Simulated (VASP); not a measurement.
CaCd2As2 (strained measured structure): one PBE single-point calculation in two programs

```cif
data_structure
_symmetry_space_group_name_H-M 'P 1'
_symmetry_Int_Tables_number 1
_cell_length_a 4.4088
_cell_length_b 4.4088
_cell_length_c 7.3021
_cell_angle_alpha 90.000
_cell_angle_beta 90.000
_cell_angle_gamma 120.000
_cell_volume 122.92
loop_
_atom_site_label
_atom_site_type_symbol
_atom_site_fract_x
_atom_site_fract_y
_atom_site_fract_z
_atom_site_occupancy
Ca1 Ca 0.00000 0.00000 0.00000 1
Cd1 Cd 0.33333 0.66667 0.63287 1
Cd2 Cd 0.66667 0.33333 0.36713 1
As1 As 0.33333 0.66667 0.23899 1
As2 As 0.66667 0.33333 0.76101 1
```

The two codes use different PAW datasets and cutoffs. VASP's cell holds 44 valence electrons and the unnamed code's 80. The unnamed code's stress includes a Pulay correction; VASP's doesn't.

Cutoffs: 520 eV in VASP, 420 eV in the unnamed code. k meshes: 6×6×4 and 6×6×4.

```csv
,VASP,unnamed code
gap between bands v and c,0.21 eV,0.21 eV
least direct gap,0.21 eV,0.21 eV
pressure,0.9 GPa,0.6 GPa
largest force,0.18 eV/Å,0.15 eV/Å
```

Band v is the last that the valence electrons fill when counted band by band, and c is the next. Levels in eV from the top of v, the unnamed code:

```json
{"point": "Γ", "v−1": "0.00", "v": "0.00", "c": "0.21", "c+1": "0.79"}
{"point": "M", "v−1": "-2.08", "v": "-1.26", "c": "1.06", "c+1": "2.17"}
{"point": "K", "v−1": "-2.35", "v": "-1.96", "c": "2.36", "c+1": "2.56"}
{"point": "A", "v−1": "-0.56", "v": "-0.56", "c": "0.63", "c+1": "1.55"}
{"point": "L", "v−1": "-1.17", "v": "-1.11", "c": "1.32", "c+1": "1.64"}
{"point": "H", "v−1": "-1.57", "v": "-1.57", "c": "1.81", "c+1": "1.81"}
```

VASP:

```tsv
point	v−1	v	c	c+1
Γ	0.00	0.00	0.21	0.79
M	-2.09	-1.27	1.04	2.17
K	-2.35	-1.97	2.35	2.56
A	-0.56	-0.56	0.62	1.55
L	-1.17	-1.11	1.31	1.63
H	-1.58	-1.58	1.80	1.80
```

Forces (eV/Å), VASP:

| atom | Fx | Fy | Fz |
| --- | --- | --- | --- |
| Ca | 0.000 | 0.000 | 0.000 |
| Cd | 0.000 | 0.000 | 0.009 |
| Cd | 0.000 | 0.000 | -0.009 |
| As | 0.000 | 0.000 | -0.176 |
| As | 0.000 | 0.000 | 0.176 |

unnamed code:

```
atom     Fx     Fy      Fz
  Ca  0.000  0.000   0.000
  Cd  0.000  0.000   0.009
  Cd  0.000  0.000  -0.009
  As  0.000  0.000  -0.152
  As  0.000  0.000   0.152
```

Time and hardware: the PBE single point behind this (5 atoms in its input) took 98 s of wall time on one MPI rank of Intel Xeon Platinum 8488C. The command was `mpirun -np 1 vasp_std`. The host was shared with other jobs, which can slow a run.
